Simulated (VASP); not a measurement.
# Sn32O63 (a cell with a defect) in VASP: single point with PBE

Aim: the single point of Sn32O63 (a cell with a defect) with PBE.

Everything below comes from runs of VASP 6.6.1. Logs are shortened: lines on timing, memory, paths and dates and some standing lists are left out, and cuts for length are marked.

### 1 The cell of the first run

The cell holds a defect, 95 atoms: a = 11.626 Å, b = 11.626 Å, c = 13.654 Å, α = 54.04°, β = 54.04°, γ = 71.92°.

### 2 Single point, PBE

Contents of INCAR:

```
SYSTEM = Sn32O63
ALGO = Normal
EDIFF = 1E-6
ENCUT = 520
GGA = PE
GGA_COMPAT = .False.
ISIF = 2
ISMEAR = -1
LASPH = .True.
LCHARG = .False.
LREAL = Auto
LWAVE = .False.
NBANDS = 466
NELECT = 824.0
NELM = 120
PREC = Accurate
SIGMA = 0.01
```

Contents of KPOINTS:

```
k-points
0
Gamma
  1 1 1
  0 0 0
```

Contents of POSCAR:

```
Sn32O63
1.0
    0.0000000000      9.6549200640      6.4759066843
    9.6549200640      0.0000000000      6.4759066843
    9.6549200640      9.6549200640      0.0000000000
Sn O
32 63
Direct
    0.1243424245      0.1243931164      0.1229309863
    0.3620935836      0.3621726891      0.3758784801
   -0.0004457752     -0.0003526447      0.0002763088
    0.2477418753      0.2478627877      0.2491882045
    0.1209093395      0.1209790380      0.6292489918
    0.3730215235      0.3731239304      0.8820032063
   -0.0004645716     -0.0003619115      0.4981944237
    0.2500324103      0.2501104082      0.7485149500
    0.1240014396      0.6248679660      0.1265095374
    0.3731510025      0.8749336448      0.3756216020
    0.0004234830      0.5005204736      0.0003735074
    0.2491611150      0.7500490519      0.2503815984
    0.1243040914      0.6260548375      0.6244828067
    0.3744263637      0.8751552587      0.8761461903
   -0.0013181167      0.4987798348      0.5021406659
    0.2502989862      0.7488938178      0.7514915817
    0.6247872310      0.1240531165      0.1265289009
    0.8748456873      0.3732079277      0.3756406721
    0.5004366646      0.0005382110      0.0003634292
    0.7499710331      0.2492286382      0.2503727290
    0.6259633414      0.1243744560      0.6244870292
    0.8750399869      0.3745263048      0.8761899043
    0.4986919531     -0.0012462801      0.5021396330
    0.7488512334      0.2503702569      0.7514641402
    0.6370378103      0.6371377556      0.1008840086
    0.8747778863      0.8749222429      0.3724914145
    0.4995533981      0.4996589714      0.0011254790
    0.7490590554      0.7491772110      0.2494408623
    0.6260991176      0.6262243865      0.6289090540
    0.8782140499      0.8783442295      0.8719455234
    0.4995598912      0.4996862748      0.5185203869
    0.7513551532      0.7514383143      0.7456063917
    0.0270111329      0.2203456542      0.3745669777
    0.2788417086      0.4700905910      0.1312805041
    0.2202580642      0.0270932763      0.3746097924
    0.4699731847      0.2789298808      0.1313531372
   -0.0004602002     -0.0003681582      0.1523554145
    0.2410107560      0.2411390321      0.4078036733
   -0.0004010569     -0.0003616980      0.3440354967
    0.2473845509      0.2474541438      0.0987790639
    0.0291579161      0.2217063611      0.8739069079
    0.2839215034      0.4734970808      0.6140278363
    0.2215909467      0.0292265800      0.8739469486
    0.4734013775      0.2840034404      0.6140865783
   -0.0004780590     -0.0003134913      0.6527362648
    0.2518972640      0.2519537661      0.9007852577
   -0.0004197725     -0.0003258897      0.8478296404
    0.2489761538      0.2489896963      0.5948642449
    0.0286765752      0.7192531709      0.3750975473
    0.2799737340      0.9705464417      0.1238015324
    0.2257565237      0.5253914039      0.3778400262
    0.4738034004      0.7734621643      0.1297812532
   -0.0003945751      0.4994079177      0.1547103633
    0.2491651708      0.7500420914      0.4030055065
   -0.0025184688      0.4997222813      0.3484992303
    0.2502773479      0.7489329508      0.0980035587
    0.0287081307      0.7216197142      0.8751142754
    0.2775917036      0.9704660724      0.6261807881
    0.2218361406      0.5274999704      0.8772068964
    0.4716958681      0.7773474129      0.6274540343
   -0.0004635098      0.4998241496      0.6545434005
    0.2508179967      0.7483960229      0.9053185600
    0.0016764254      0.4995753447      0.8464777853
    0.2531974785      0.7460203351      0.5969671765
    0.5253030270      0.2258316622      0.3778649494
    0.7733437671      0.4738914548      0.1297684160
    0.7191404224      0.0287710993      0.3751492728
    0.9704530602      0.2800616433      0.1238016414
    0.4993816492     -0.0003440829      0.1546856304
    0.7499676318      0.2492458742      0.4029989570
    0.4996904472     -0.0024923570      0.3485049658
    0.7488937100      0.2502850334      0.0980087270
    0.5274247095      0.2219648766      0.8771589255
    0.7772633857      0.4718116454      0.6273559725
    0.7215066918      0.0288250064      0.8751452595
    0.9704268795      0.2777222214      0.6261570392
    0.4997756982     -0.0003930133      0.6545161893
    0.7483464257      0.2508828778      0.9053128152
    0.4995572075      0.0016629442      0.8464859167
    0.7460476903      0.2531666804      0.5969659255
    0.5257060713      0.7152942106      0.3721591929
    0.7775454111      0.9700368989      0.1254941010
    0.7151845253      0.5257889056      0.3722184780
    0.9699445741      0.7776091234      0.1255068239
    0.4995198199      0.4996670459      0.1662534194
    0.7472469495      0.7473826042      0.4053841260
    0.7501829857      0.7502543930      0.0935931397
    0.5291093387      0.7203438844      0.8810404998
    0.7788409837      0.9721895725      0.6227067038
    0.7202414583      0.5292241222      0.8810957042
    0.9721201098      0.7789377550      0.6227140980
    0.4995595217      0.4996840247      0.6627756929
    0.7580891293      0.7582570815      0.8907048071
    0.4995872526      0.4996340365      0.8503577861
    0.7517787734      0.7518145013      0.5944111144
```

Potentials or basis: VASP PAW PBE potentials, release 64 (Sn_d, O).

Command:

```sh
cat potpaw_PBE.64/Sn_d/POTCAR potpaw_PBE.64/O/POTCAR > POTCAR
mpirun -np 1 vasp_gam > vasp.out
```

OUTCAR:

```text
SYSTEM = Sn32O63
   EDIFF = 1E-6
   ENCUT = 520
   GGA = PE
   ISIF = 2
   ISMEAR = -1
   LASPH = .True.
   LREAL = Auto
   NELECT = 824.0
   NELM = 120
   PREC = Accurate

 ion  position               nearest neighbor table
   1  0.124  0.124  0.123-  37 2.08  39 2.08  40 2.09  46 2.10  50 2.11  68 2.11   6 3.22  26 3.23
                             3 3.74
   2  0.362  0.362  0.376-  38 1.98  85 2.03  48 2.06  65 2.06  51 2.06   5 3.13  25 3.56   4 3.61
                            27 3.70  15 3.72  23 3.72
   3  1.000  1.000  0.000-  37 2.08  47 2.08  82 2.09  43 2.09  84 2.09  41 2.09   8 3.24  28 3.24
                             1 3.74  26 3.75  30 3.75   5 3.75
   4  0.248  0.248  0.249-  40 2.06  38 2.08  33 2.08  35 2.08  34 2.10  36 2.10   7 3.21  27 3.26
                             2 3.61   6 3.68
   5  0.121  0.121  0.629-  47 2.06  45 2.06  38 2.08  48 2.09  58 2.10  76 2.10   2 3.13  30 3.14
                             3 3.75
   6  0.373  0.373  0.882-  40 2.05  92 2.07  59 2.09  73 2.09  94 2.09  46 2.10   1 3.22  29 3.28
                            31 3.63   4 3.68  27 3.73
   7  1.000  1.000  0.498-  89 2.08  91 2.08  33 2.08  35 2.08  39 2.10  45 2.11  32 3.21   4 3.21
[... 35 lines left out ...]
  25  0.637  0.637  0.101-  93 1.98  85 2.03  87 2.06  66 2.06  52 2.06  30 3.13   2 3.56  32 3.61
                            27 3.70  11 3.72  19 3.72
  26  0.875  0.875  0.372-  37 2.08  39 2.08  95 2.09  86 2.10  67 2.11  49 2.11  29 3.22   1 3.23
                             3 3.75
  27  0.500  0.500  0.001-  94 2.06  88 2.08  90 2.08  34 2.08  36 2.08  85 2.25  32 3.26   4 3.26
                            25 3.70   2 3.70   6 3.73  29 3.73
  28  0.749  0.749  0.249-  82 2.08  84 2.08  86 2.10  81 2.11  83 2.11  87 2.11  31 3.24   3 3.24

  29  0.626  0.626  0.629-  95 2.05  92 2.07  60 2.09  74 2.09  94 2.09  86 2.10  26 3.22   6 3.28
                            31 3.63  32 3.68  27 3.73
  30  0.878  0.878  0.872-  47 2.06  45 2.06  93 2.08  87 2.09  75 2.10  57 2.10  25 3.13   5 3.14
                             3 3.75
  31  0.500  0.500  0.519-  92 1.97  81 2.06  83 2.06  42 2.06  44 2.06  28 3.24   8 3.24  29 3.63
                             6 3.63
  32  0.751  0.751  0.746-  95 2.06  93 2.08  89 2.08  91 2.08  90 2.10  88 2.10   7 3.21  27 3.26
                            25 3.61  29 3.68
  33  0.027  0.220  0.375-   7 2.08   4 2.08  18 2.08
  34  0.279  0.470  0.131-  27 2.08   4 2.10   9 2.11
  35  0.220  0.027  0.375-   7 2.08   4 2.08  10 2.08
  36  0.470  0.279  0.131-  27 2.08   4 2.10  17 2.12
  37  1.000  1.000  0.152-  26 2.08   1 2.08   3 2.08
  38  0.241  0.241  0.408-   2 1.98   4 2.08   5 2.08
[... 55 lines left out ...]
  94  0.500  0.500  0.850-  27 2.06   6 2.09  29 2.09
  95  0.752  0.752  0.594-  29 2.05  32 2.06  26 2.09

  LATTYP: Found a body centered tetragonal cell.
 ALAT       =    13.6541188981
 C/A-ratio  =     0.9485645661

  Lattice vectors:

 A1 = (   0.0000000000,  -9.6549200640,  -6.4759066843)
 A2 = (   0.0000000000,   9.6549200640,  -6.4759066843)
 A3 = (   9.6549200640,   0.0000000000,   6.4759066843)

Analysis of symmetry for initial positions (statically):
=====================================================================
 Subroutine PRICEL returns:
 Original cell was already a primitive cell.

 Routine SETGRP: Setting up the symmetry group for a
 body centered tetragonal supercell.

 Subroutine GETGRP returns: Found  1 space group operations
 (whereof  1 operations were pure point group operations)
 out of a pool of 16 trial point group operations.

The static configuration has the point symmetry C_1 .

Analysis of symmetry for dynamics (positions and initial velocities):
=====================================================================
[... 257 lines left out ...]
   ions per type =              32  63
   NGX,Y,Z   is equivalent  to a cutoff of  12.87, 12.87, 13.15 a.u.
   NGXF,Y,Z  is equivalent  to a cutoff of  25.74, 25.74, 26.30 a.u.
 SYSTEM =  Sn32O63
   PREC   = accura    normal or accurate (medium, high low for compatibility)
   ISTART =      0    job   : 0-new  1-cont  2-samecut
   ICHARG =      2    charge: 1-file 2-atom 10-const
   ISPIN  =      1    spin polarized calculation?
   LNONCOLLINEAR =      F non collinear calculations
   LSORBIT =      F    spin-orbit coupling
   LASPH  =      T    aspherical Exc in radial PAW
   ENCUT  =  520.0 eV  38.22 Ry    6.18 a.u.  21.62 21.62 25.39*2*pi/ulx,y,z
   NELM   =    120;   NELMIN=  2; NELMDL= -5     # of ELM steps
   EDIFF  = 0.1E-05   stopping-criterion for ELM
   LREAL  =      T    real-space projection
   EDIFFG = 0.1E-04   stopping-criterion for IOM
   NSW    =      0    number of steps for IOM
   IBRION =     -1    ionic relax: 0-MD 1-quasi-New 2-CG
   NFREE  =      0    steps in history (QN), initial steepest desc. (CG)
   ISIF   =      2    stress and relaxation
   ISYM   =      2    0-nonsym 1-usesym 2-fastsym
   POTIM  = 0.5000    time-step for ionic-motion
   TEBEG  =    0.0;   TEEND  =   0.0 temperature during run
   PSTRESS=    0.0 pullay stress
   NELECT =     824.0000    total number of electrons
   NUPDOWN=      -1.0000    fix difference up-down
   EMIN   =  10.00;   EMAX   =-10.00  energy-range for DOS
   EFERMI =   0.00;   METHOD = LEGACY
   ISMEAR =    -1;   SIGMA  =   0.01  broadening in eV -4-tet -1-fermi 0-gaus
   EFERMI_NEDOS =   21; number of points for ismear=-14 and -15
   IALGO  =     38    algorithm
   IMIX   =      4    mixing-type and parameters
     AMIX     =   0.40;   BMIX     =  1.00
     AMIX_MAG =   1.60;   BMIX_MAG =  1.00
  volume/ion in A,a.u.               =      12.71        85.76
  Fermi-wavevector in a.u.,A,eV,Ry     =   1.441367  2.723789 28.266633  2.077539
  Thomas-Fermi vector in A             =   2.560007
   LORBIT       =      0    0 simple, 1 ext, 2 COOP (PROOUT), +10 PAW based schemes
   GGA     = PE    functional components
   LHFCALC =     F    Hartree Fock is set to
   AEXX    =    0.0000 exact exchange contribution
   IVDW    =     0    specifies the selected vdW correction
   LEPSILON=     F    determine dielectric tensor
   LRPA    =     F    only Hartree local field effects (RPA)
 non-spin polarized calculation
  energy-cutoff  :      520.00
  volume of cell :     1207.34
 maximum number of plane-waves:     16247
 NGX is ok and might be reduce to    90
   NGX = 43   NGY = 43   NGZ = 51

 number of electron     823.9999987 magnetization

 Free energy of the ion-electron system (eV)
  ---------------------------------------------------
  ext. energy  EPLUGINS =         0.00000000
  ---------------------------------------------------
  free energy    TOTEN  =      -600.80275898 eV

  energy without entropy =     -600.80275898  energy(sigma->0) =     -600.80275898

 E-fermi :   5.7328     XC(G=0): -10.8980

 val. band max:        5.4973617487   @ k =   0.0000   0.0000   0.0000
 cond. band min:       5.9692987416   @ k =   0.0000   0.0000   0.0000
 fundamental gap:      0.4719369930
 Fermi energy:         5.7327903034

 k-point     1 :       0.0000    0.0000    0.0000
  band No.  band energies     occupation
      1     -15.8002      2.00000
      2     -15.7418      2.00000
      3     -15.6991      2.00000
      4     -15.6939      2.00000
      5     -15.5777      2.00000
      6     -15.5435      2.00000
[... 416 lines left out ...]
    423       9.5212      0.00000
    424       9.5228      0.00000
 [bands above 424 left out]

------------------------ aborting loop because EDIFF is reached ----------------------------------------

  FORCE on cell =-STRESS in cart. coord.  units (eV):
  Direction    XX          YY          ZZ          XY          YZ          ZX
  --------------------------------------------------------------------------------------
  -------------------------------------------------------------------------------------
  Total      -20.1082495    -20.1179788    -15.4759818      7.2012591      0.0300268      0.0391486
  in kB      -26.6843670    -26.6972781    -20.5371820      9.5563286      0.0398467      0.0519516
  external PRESSURE =     -24.6396090 kB  Pullay stress =       0.0000000 kB

 VOLUME and BASIS-vectors are now :
 -----------------------------------------------------------------------------
  energy-cutoff  :      520.00
  volume of cell :     1207.34
      direct lattice vectors                 reciprocal lattice vectors
     0.000000000  9.654920064  6.475906684    -0.051787068  0.051787068  0.077209266
     9.654920064  0.000000000  6.475906684     0.051787068 -0.051787068  0.077209266
     9.654920064  9.654920064  0.000000000     0.051787068  0.051787068 -0.077209266

 POSITION                                       TOTAL-FORCE (eV/Angst)
 -----------------------------------------------------------------------------------
      2.38789      2.38741      1.61079         0.002091     -0.003303     -0.010342
      7.12583      7.12506      4.69028         0.020081      0.017490      0.008553
      9.65418      9.65328     12.94664        -0.001610     -0.001036      0.004861
      4.79899      4.79782      3.20949         0.005336      0.010944     -0.011673
      7.24339      7.24272      1.56645        -0.005011     -0.009288      0.013038
     12.11815     12.11716      4.83197         0.000574      0.002423     -0.000991
[... 87 lines left out ...]
     13.03406     13.03361      6.47086         0.005608      0.005131      0.000401
     12.99770     12.99736      9.73713         0.014203      0.013022      0.000967
 -----------------------------------------------------------------------------------
    total drift:                                0.022660      0.022122      0.002143

  FREE ENERGIE OF THE ION-ELECTRON SYSTEM (eV)
  ---------------------------------------------------
  free  energy   TOTEN  =      -600.8027589825 eV

  energy  without entropy=     -600.8027589825  energy(sigma->0) =     -600.80275898
```

It took 53 min on 1 thread of Intel Xeon 8259CL, shared host; peak memory 1.6 GiB.

What came out:

```yaml
Free_energy: -600.8028 eV
Largest_force: 0.043 eV/Å
```

Forces on the atoms (eV/Å):
```
Sn   0.002 -0.003 -0.010
Sn   0.020  0.017  0.009
Sn  -0.002 -0.001  0.005
Sn   0.005  0.011 -0.012
Sn  -0.005 -0.009  0.013
Sn   0.001  0.002 -0.001
Sn  -0.001  0.001 -0.004
Sn  -0.011 -0.015 -0.015
Sn   0.000 -0.003 -0.010
Sn   0.011 -0.012 -0.008
Sn   0.006  0.006  0.004
Sn   0.007  0.001 -0.002
Sn   0.012 -0.012  0.004
Sn   0.008 -0.015  0.003
Sn  -0.003 -0.006  0.000
Sn   0.002 -0.003  0.001
Sn  -0.003 -0.008 -0.004
Sn  -0.009  0.010 -0.002
Sn   0.004  0.002  0.002
Sn   0.008  0.007  0.001
Sn  -0.011  0.012  0.007
Sn  -0.022  0.004  0.004
Sn   0.002 -0.007 -0.004
Sn   0.004 -0.001  0.007
Sn   0.019  0.017 -0.015
Sn  -0.004  0.006  0.007
Sn   0.001  0.001 -0.013
Sn  -0.014 -0.008  0.010
Sn  -0.003  0.005  0.000
Sn  -0.012 -0.006 -0.006
Sn  -0.003 -0.001 -0.008
Sn   0.007  0.004  0.015
O    0.015 -0.015  0.003
O    0.016 -0.013  0.002
O   -0.017  0.016  0.004
O   -0.019  0.019  0.003
O   -0.014 -0.015  0.003
O   -0.019 -0.018 -0.017
O    0.014  0.013  0.002
O    0.011  0.010 -0.003
O    0.014 -0.015  0.001
O    0.004 -0.025  0.001
O   -0.018  0.015  0.004
O   -0.027  0.005  0.002
O   -0.021 -0.020 -0.001
O   -0.013 -0.015  0.010
O    0.022  0.022 -0.002
O    0.030  0.029  0.001
O    0.008 -0.013 -0.004
O    0.008 -0.008  0.004
O   -0.005  0.009  0.014
O   -0.008  0.008 -0.013
O   -0.010 -0.014  0.004
O   -0.018 -0.006  0.002
O    0.015  0.014  0.004
O    0.011  0.015  0.001
O    0.009 -0.015 -0.004
O    0.011 -0.010  0.004
O   -0.019  0.018  0.001
O   -0.015  0.009  0.000
O   -0.010 -0.010 -0.003
O   -0.014 -0.010  0.002
O    0.015  0.011 -0.003
O    0.011  0.019  0.001
O    0.006 -0.006  0.015
O    0.006 -0.007 -0.013
O   -0.015  0.008 -0.003
O   -0.011  0.011  0.003
O   -0.009 -0.008  0.004
O   -0.006 -0.021  0.000
O    0.015  0.015  0.004
O    0.019  0.011  0.000
O    0.015 -0.016 -0.001
O    0.009 -0.012 -0.003
O   -0.018  0.011 -0.004
O   -0.011  0.014 -0.001
O   -0.008 -0.012 -0.004
O   -0.006 -0.016  0.001
O    0.014  0.013 -0.002
O    0.021  0.009 -0.001
O    0.010 -0.024  0.003
O    0.017 -0.013 -0.006
O   -0.025  0.008  0.003
O   -0.011  0.016 -0.005
O   -0.016 -0.015  0.004
O   -0.014 -0.016 -0.011
O    0.031  0.030 -0.002
O    0.014 -0.008  0.003
O    0.017 -0.019 -0.002
O   -0.012  0.018  0.002
O   -0.018  0.019 -0.004
O    0.007  0.005 -0.001
O   -0.024 -0.023  0.017
O    0.006  0.005  0.000
O    0.014  0.013  0.001
```

Caveat: the k points lie up to 0.67 Å⁻¹ apart; the cell carries a net charge on a neutralising background, which shifts energy and pressure; the cell is charged against a uniform background, so pressure and absolute levels hang on convention; spin-orbit coupling is left out, which moves the levels of the heavy elements.
